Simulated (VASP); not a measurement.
# LaTaTiO6 (C2) in VASP: electric field gradients with r2SCAN

Aim: the electric field gradients of LaTaTiO6 with r2SCAN.

Program: VASP 6.6.1. These are calculated values, not measurements. Logs are shortened: lines on timing, memory, paths and dates and some standing lists are left out, and cuts for length are marked.

## Step 1: The cell of the first run

Symmetry: C2, No. 5, monoclinic system. Conventional cell: a = 11.314 Å, b = 8.914 Å, c = 5.308 Å, α = 90.00°, β = 114.90°, γ = 90.00°. La (site symmetry 2) has 8 O at 2.44 to 2.85 Å within 3.2 Å. Within 3.2 Å of La (site symmetry 2) lie 8 O at 2.42 to 2.85 Å. Within 2.5 Å of Ti (site symmetry 1) lie 6 O at 1.90 to 2.03 Å. Ta (site symmetry 1) has 6 O at 1.94 to 2.05 Å within 2.6 Å. Within 2.6 Å of O (site symmetry 1) lie 1 Ti at 1.90 Å and 1 Ta at 2.05 Å and 1 La at 2.44 Å and 1 O at 2.55 Å. O (site symmetry 1) has 1 Ta at 1.94 Å and 1 Ti at 2.03 Å and 1 La at 2.42 Å and 1 O at 2.55 Å within 2.6 Å. Within 3.1 Å of O (site symmetry 1) lie 1 Ti at 2.02 Å and 1 Ta at 2.03 Å and 2 La at 2.45 to 2.85 Å and 8 O at 2.56 to 3.03 Å. O (site symmetry 1) has 1 Ti at 2.02 Å and 1 Ta at 2.03 Å and 2 La at 2.45 to 2.85 Å and 8 O at 2.56 to 3.05 Å within 3.1 Å.

## Step 2: Electric field gradients, r2SCAN

Contents of POSCAR:

```
LaTaTiO6
1.0
    5.6571000000     -4.4572240000      0.0000000000
    5.6571000000      4.4572240000      0.0000000000
   -2.2350390000      0.0000000000      4.8146210000
La Ti Ta O
2 2 2 12
Direct
    0.8053720000      0.1946280000      0.5000000000
    0.1953380000      0.8046620000      0.0000000000
    0.3469900000      0.1824230000      0.7990280000
    0.8175770000      0.6530100000      0.2009720000
    0.6531730000      0.8160500000      0.7004840000
    0.1839500000      0.3468270000      0.2995160000
    0.8875630000      0.4027810000      0.2811160000
    0.5972190000      0.1124370000      0.7188840000
    0.1107400000      0.6028100000      0.2193830000
    0.3971900000      0.8892600000      0.7806170000
    0.0985810000      0.1843970000      0.8962360000
    0.8156030000      0.9014190000      0.1037640000
    0.9023810000      0.8148320000      0.6021110000
    0.1851680000      0.0976190000      0.3978890000
    0.4400640000      0.2770390000      0.2058790000
    0.7229610000      0.5599360000      0.7941210000
    0.5616010000      0.7214710000      0.2900820000
    0.2785290000      0.4383990000      0.7099180000
```

Contents of INCAR.step1:

```
SYSTEM = LaTaTiO6
PREC = Accurate
ENCUT = 520
ISMEAR = -1
SIGMA = 0.02
LREAL = Auto
LASPH = .TRUE.
NELM = 100
NBANDS = 85
GGA = PE
ALGO = Normal
EDIFF = 1E-4
LWAVE = .TRUE.
LCHARG = .FALSE.
```

Contents of INCAR.step2:

```
SYSTEM = LaTaTiO6
PREC = Accurate
ENCUT = 520
EDIFF = 1E-8
ISMEAR = -1
SIGMA = 0.02
LREAL = Auto
LASPH = .TRUE.
NELM = 100
ALGO = Normal
ISIF = 2
LWAVE = .FALSE.
LCHARG = .FALSE.
METAGGA = R2SCAN
LMIXTAU = .TRUE.
LEFG = .TRUE.
NBANDS = 85
ISTART = 1
```

Contents of KPOINTS:

```
regular mesh
0
G
  4 4 5
  0 0 0
```

Potentials or basis: VASP PAW PBE potentials, release 64 (La, Ti_sv, Ta_pv, O).

The run is started by

```bash
cat potpaw_PBE.64/La/POTCAR potpaw_PBE.64/Ti_sv/POTCAR potpaw_PBE.64/Ta_pv/POTCAR potpaw_PBE.64/O/POTCAR > POTCAR
cp INCAR.step1 INCAR
mpirun -np 1 vasp_std > vasp.out
cp INCAR.step2 INCAR
mpirun -np 1 vasp_std > vasp.out
```

OUTCAR:

```text
SYSTEM = LaTaTiO6
   PREC = Accurate
   ENCUT = 520
   EDIFF = 1E-8
   ISMEAR = -1
   LREAL = Auto
   LASPH = .TRUE.
   NELM = 100
   ISIF = 2
   METAGGA = R2SCAN
   ISTART = 1

 ion  position               nearest neighbor table
   1  0.805  0.195  0.500-   7 2.44   8 2.44  11 2.45  12 2.45  15 2.62  16 2.62
   2  0.195  0.805  0.000-   9 2.42  10 2.42  13 2.45  14 2.45  17 2.62  18 2.62
   3  0.347  0.182  0.799-   8 1.90  15 1.96  18 1.97  11 2.02  14 2.02  10 2.03   6 3.03   6 3.03
                             5 3.04
   4  0.818  0.653  0.201-   7 1.90  16 1.96  17 1.97  12 2.02  13 2.02   9 2.03   5 3.03   5 3.03
                             6 3.04
   5  0.653  0.816  0.700-  10 1.94  16 1.98  17 1.98  13 2.03  12 2.03   8 2.05   4 3.03   4 3.03
                             3 3.04
   6  0.184  0.347  0.300-   9 1.94  15 1.98  18 1.98  14 2.03  11 2.03   7 2.05   3 3.03   3 3.03
                             4 3.04
   7  0.888  0.403  0.281-   4 1.90   6 2.05   1 2.44
   8  0.597  0.112  0.719-   3 1.90   5 2.05   1 2.44
   9  0.111  0.603  0.219-   6 1.94   4 2.03   2 2.42
  10  0.397  0.889  0.781-   5 1.94   3 2.03   2 2.42
  11  0.099  0.184  0.896-   3 2.02   6 2.03   1 2.45
  12  0.816  0.901  0.104-   4 2.02   5 2.03   1 2.45
  13  0.902  0.815  0.602-   4 2.02   5 2.03   2 2.45
  14  0.185  0.098  0.398-   3 2.02   6 2.03   2 2.45
  15  0.440  0.277  0.206-   3 1.96   6 1.98   1 2.62
  16  0.723  0.560  0.794-   4 1.96   5 1.98   1 2.62
  17  0.562  0.721  0.290-   4 1.97   5 1.98   2 2.62
  18  0.279  0.438  0.710-   3 1.97   6 1.98   2 2.62

  LATTYP: Found a base centered monoclinic cell.
 ALAT       =    11.3142000000
 B/A-ratio  =     0.7878991002
 C/A-ratio  =     0.4691542155
 COS(beta)  =    -0.4210615951

  Lattice vectors:

 A1 = (   5.6571000000,  -4.4572240000,   0.0000000000)
 A2 = (   5.6571000000,   4.4572240000,   0.0000000000)
 A3 = (  -2.2350390000,   0.0000000000,   4.8146210000)

Analysis of symmetry for initial positions (statically):
=====================================================================
 Subroutine PRICEL returns:
 Original cell was already a primitive cell.

[... 2251 lines left out ...]

------------------------ aborting loop because EDIFF is reached ----------------------------------------

  FORCE on cell =-STRESS in cart. coord.  units (eV):
  Direction    XX          YY          ZZ          XY          YZ          ZX
  --------------------------------------------------------------------------------------
  -------------------------------------------------------------------------------------
  Total       -5.7051009     -5.6419807     -5.9935765      0.0000000      0.0000000     -0.0499756
  in kB      -37.6464035    -37.2298910    -39.5499752      0.0000000      0.0000000     -0.3297752
  external PRESSURE =     -38.1420899 kB  Pullay stress =       0.0000000 kB

 VOLUME and BASIS-vectors are now :
 -----------------------------------------------------------------------------
  energy-cutoff  :      520.00
  volume of cell :      242.80
      direct lattice vectors                 reciprocal lattice vectors
     5.657100000 -4.457224000  0.000000000     0.088384508 -0.112177445  0.041029776
     5.657100000  4.457224000  0.000000000     0.088384508  0.112177445  0.041029776
    -2.235039000  0.000000000  4.814621000     0.000000000  0.000000000  0.207700668

 POSITION                                       TOTAL-FORCE (eV/Angst)
 -----------------------------------------------------------------------------------
      4.53958     -2.72222      2.40731         0.000000     -0.029676      0.000000
      5.65710      2.71589      0.00000         0.000000      0.018859      0.000000
      1.20908     -0.73351      3.84702        -0.100678     -0.049141     -0.088564
      7.87008     -0.73351      0.96760         0.100678     -0.049141      0.088564
      6.74593      0.72598      3.37256         0.021029      0.062234      0.065723
      2.33323      0.72598      1.44206        -0.021029      0.062234     -0.065723
[... 10 lines left out ...]
      6.61012      0.71258      1.39663         0.135052     -0.158826      0.250561
      2.46904      0.71258      3.41799        -0.135052     -0.158826     -0.250561
 -----------------------------------------------------------------------------------
    total drift:                                0.000000      0.015940     -0.000000

  FREE ENERGIE OF THE ION-ELECTRON SYSTEM (eV)
  ---------------------------------------------------
  free  energy   TOTEN  =      -316.7454341194 eV

  energy  without entropy=     -316.7454341194  energy(sigma->0) =     -316.74543412

 Electric field gradients (V/A^2)
---------------------------------------------------------------------
 ion       V_xx      V_yy      V_zz      V_xy      V_xz      V_yz
---------------------------------------------------------------------
   1     -16.140    37.136   -20.995     0.000    33.333     0.000
   2     -36.226    54.020   -17.794    -0.000    54.154    -0.000
   3      -3.151     0.846     2.305    16.363    11.063    -4.229
   4      -3.151     0.846     2.305   -16.363    11.063     4.229
   5      18.520    -1.279   -17.241    64.508    79.546    -7.923
   6      18.520    -1.279   -17.241   -64.508    79.546     7.923
[... 10 lines left out ...]
  17      -3.162     9.860    -6.697    -7.441     0.871    -7.601
  18      -3.162     9.860    -6.697     7.441     0.871     7.601
---------------------------------------------------------------------

 Electric field gradients after diagonalization (V/A^2)
 (convention: |V_zz| > |V_xx| > |V_yy|)
----------------------------------------------------------------------
 ion       V_xx      V_yy      V_zz     asymmetry (V_yy - V_xx)/ V_zz
----------------------------------------------------------------------
   1      37.136    14.854   -51.989       0.429
   2      54.020    27.923   -81.943       0.318
   3      16.905     5.749   -22.654       0.492
   4      16.905     5.749   -22.654       0.492
   5     104.169     0.204  -104.374       0.996
   6     104.169     0.204  -104.374       0.996
[... 10 lines left out ...]
  17     -10.378    -5.259    15.637       0.327
  18     -10.378    -5.259    15.637       0.327
----------------------------------------------------------------------

           NMR quadrupolar parameters

 Cq : quadrupolar parameter    Cq=e*Q*V_zz/h
 eta: asymmetry parameters     (V_yy - V_xx)/ V_zz
 Q  : nuclear electric quadrupole moment in mb (millibarn)
----------------------------------------------------------------------
 ion       Cq(MHz)       eta       Q (mb)
----------------------------------------------------------------------
   1      -0.126       0.429       1.000
   2      -0.198       0.318       1.000
   3      -0.055       0.492       1.000
   4      -0.055       0.492       1.000
   5      -0.252       0.996       1.000
   6      -0.252       0.996       1.000
[... 10 lines left out ...]
  17       0.038       0.327       1.000
  18       0.038       0.327       1.000
----------------------------------------------------------------------
```

OUTCAR.step1:

```text
SYSTEM = LaTaTiO6
   PREC = Accurate
   ENCUT = 520
   ISMEAR = -1
   LREAL = Auto
   LASPH = .TRUE.
   NELM = 100
[... 2322 lines left out ...]
      2.33323      0.72598      1.44206        -0.014630      0.022801     -0.039266
[... 10 lines left out ...]
      6.61012      0.71258      1.39663         0.013077     -0.054217      0.029356
      2.46904      0.71258      3.41799        -0.013077     -0.054217     -0.029356
 -----------------------------------------------------------------------------------
    total drift:                                0.000000      0.018410     -0.000000

  FREE ENERGIE OF THE ION-ELECTRON SYSTEM (eV)
  ---------------------------------------------------
  free  energy   TOTEN  =      -166.0734551923 eV

  energy  without entropy=     -166.0734551923  energy(sigma->0) =     -166.07345519
```

It took 1.6 h on 1 thread of Intel Xeon Platinum 8259CL at 2.50GHz (Skylake/Cascade Lake), shared host; peak memory 0.6 GiB.

Results:

| Quantity | Value |
| --- | --- |
| Free energy | -316.7454 eV |
| Pressure | -3.8 GPa |
| Largest force | 0.326 eV/Å |
| Band gap on the k mesh | 3.87 eV (least direct gap 3.98 eV) |
| Largest electric field gradient by atom | La -52.0, -81.9; Ti -22.7; Ta -104.4; O +8.3, +14.8, +6.9, -8.9, +14.2, +15.6 (each value once) V/Å² |

Forces on the atoms (eV/Å):
```
La   0.000 -0.030  0.000
La   0.000  0.019  0.000
Ti  -0.101 -0.049 -0.089
Ti   0.101 -0.049  0.089
Ta   0.021  0.062  0.066
Ta  -0.021  0.062 -0.066
O    0.289 -0.054 -0.036
O   -0.289 -0.054  0.036
O   -0.294 -0.071  0.101
O    0.294 -0.071 -0.101
O    0.195 -0.100  0.192
O   -0.195 -0.100 -0.192
O   -0.199  0.171 -0.113
O    0.199  0.171  0.113
O   -0.179  0.206 -0.160
O    0.179  0.206  0.160
O    0.135 -0.159  0.251
O   -0.135 -0.159 -0.251
```

Levels at points of the mesh, in eV from the valence-band top:
```tsv
k point	band 67	band 68	band 69	band 70	band 71	band 72	band 73	band 74
(0.00, 0.00, 0.00)	-0.21	-0.15	-0.11	-0.09	3.96	4.05	4.06	4.10
(0.50, 0.00, 0.00)	-0.39	-0.29	-0.15	-0.08	3.96	4.05	4.17	4.20
(0.50, 0.50, 0.00)	-0.39	-0.14	-0.12	-0.06	4.01	4.05	4.16	4.18
```

Electric field gradients, principal values (V/Å²):
```tsv
atom	least	middle	greatest (by size)
1 La	14.854	37.136	-51.989
2 La	27.923	54.020	-81.943
3 Ti	5.749	16.905	-22.654
4 Ti	5.749	16.905	-22.654
5 Ta	0.204	104.169	-104.374
6 Ta	0.204	104.169	-104.374
7 O	-1.494	-6.805	8.299
8 O	-1.494	-6.805	8.299
9 O	-1.306	-13.451	14.757
10 O	-1.306	-13.451	14.757
11 O	-0.688	-6.244	6.932
12 O	-0.688	-6.244	6.932
13 O	0.696	8.226	-8.922
14 O	0.696	8.226	-8.922
15 O	-3.294	-10.929	14.223
16 O	-3.294	-10.929	14.223
17 O	-5.259	-10.378	15.637
18 O	-5.259	-10.378	15.637
```

Caveat: without QUAD_EFG the Cq values of the log hold for a quadrupole moment of 1 mb, not for the nuclei; the PAW data sets were made with another functional, which shifts forces and pressure a little; spin-orbit coupling is left out, which moves the levels of the heavy elements. A k mesh can miss the band edges.
